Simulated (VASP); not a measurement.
A run of VASP 6.6.1 is set up as follows.

File INCAR:

```
PREC = Accurate ; ENCUT = 520
EDIFF = 1E-6 ; ISMEAR = -1
SIGMA = 0.08 ; LREAL = False
LASPH = True ; NELM = 80
ALGO = Normal ; ISIF = 2
LWAVE = False ; LCHARG = False
GGA = PS ; NBANDS = 18
```

The input KPOINTS:

```
Automatic mesh
0
Gamma
  13 13 13
```

Contents of POSCAR:

```
TiPd
1.0
    3.1164000000      0.0000000000      0.0000000000
    0.0000000000      3.1164000000      0.0000000000
    0.0000000000      0.0000000000      3.1800000000
Ti Pd
1 1
Direct
    0.5000000000      0.5000000000      0.5000000000
    0.0000000000      0.0000000000      0.0000000000
```

Potentials or basis: VASP PAW PBE potentials, release 64 (Ti_sv, Pd).

Command:

```sh
$ cat potpaw_PBE.64/Ti_sv/POTCAR potpaw_PBE.64/Pd/POTCAR > POTCAR
$ mpirun -np 1 vasp_std > vasp.out
```

Question: Predict the pressure.

Answer: -0.8 GPa.

Question: What does it give for the band gap on the k mesh?

Answer: Zero (bands 11 and 12 overlap by 1.89 eV).

Stress tensor (GPa, compression positive):
```
-1.05  0.00  0.00
 0.00 -1.05  0.00
 0.00  0.00 -0.31
```

Caveat: the cell differs from its parent crystal (equal xx and yy strain of -2 %); the PAW data sets were made with another functional, which shifts forces and pressure a little.

Timing: the PBEsol single point behind this (2 atoms in its input) took 42 s (wall time) on one MPI rank of Intel Xeon Platinum 8488C (Sapphire Rapids). The host was shared with other jobs.
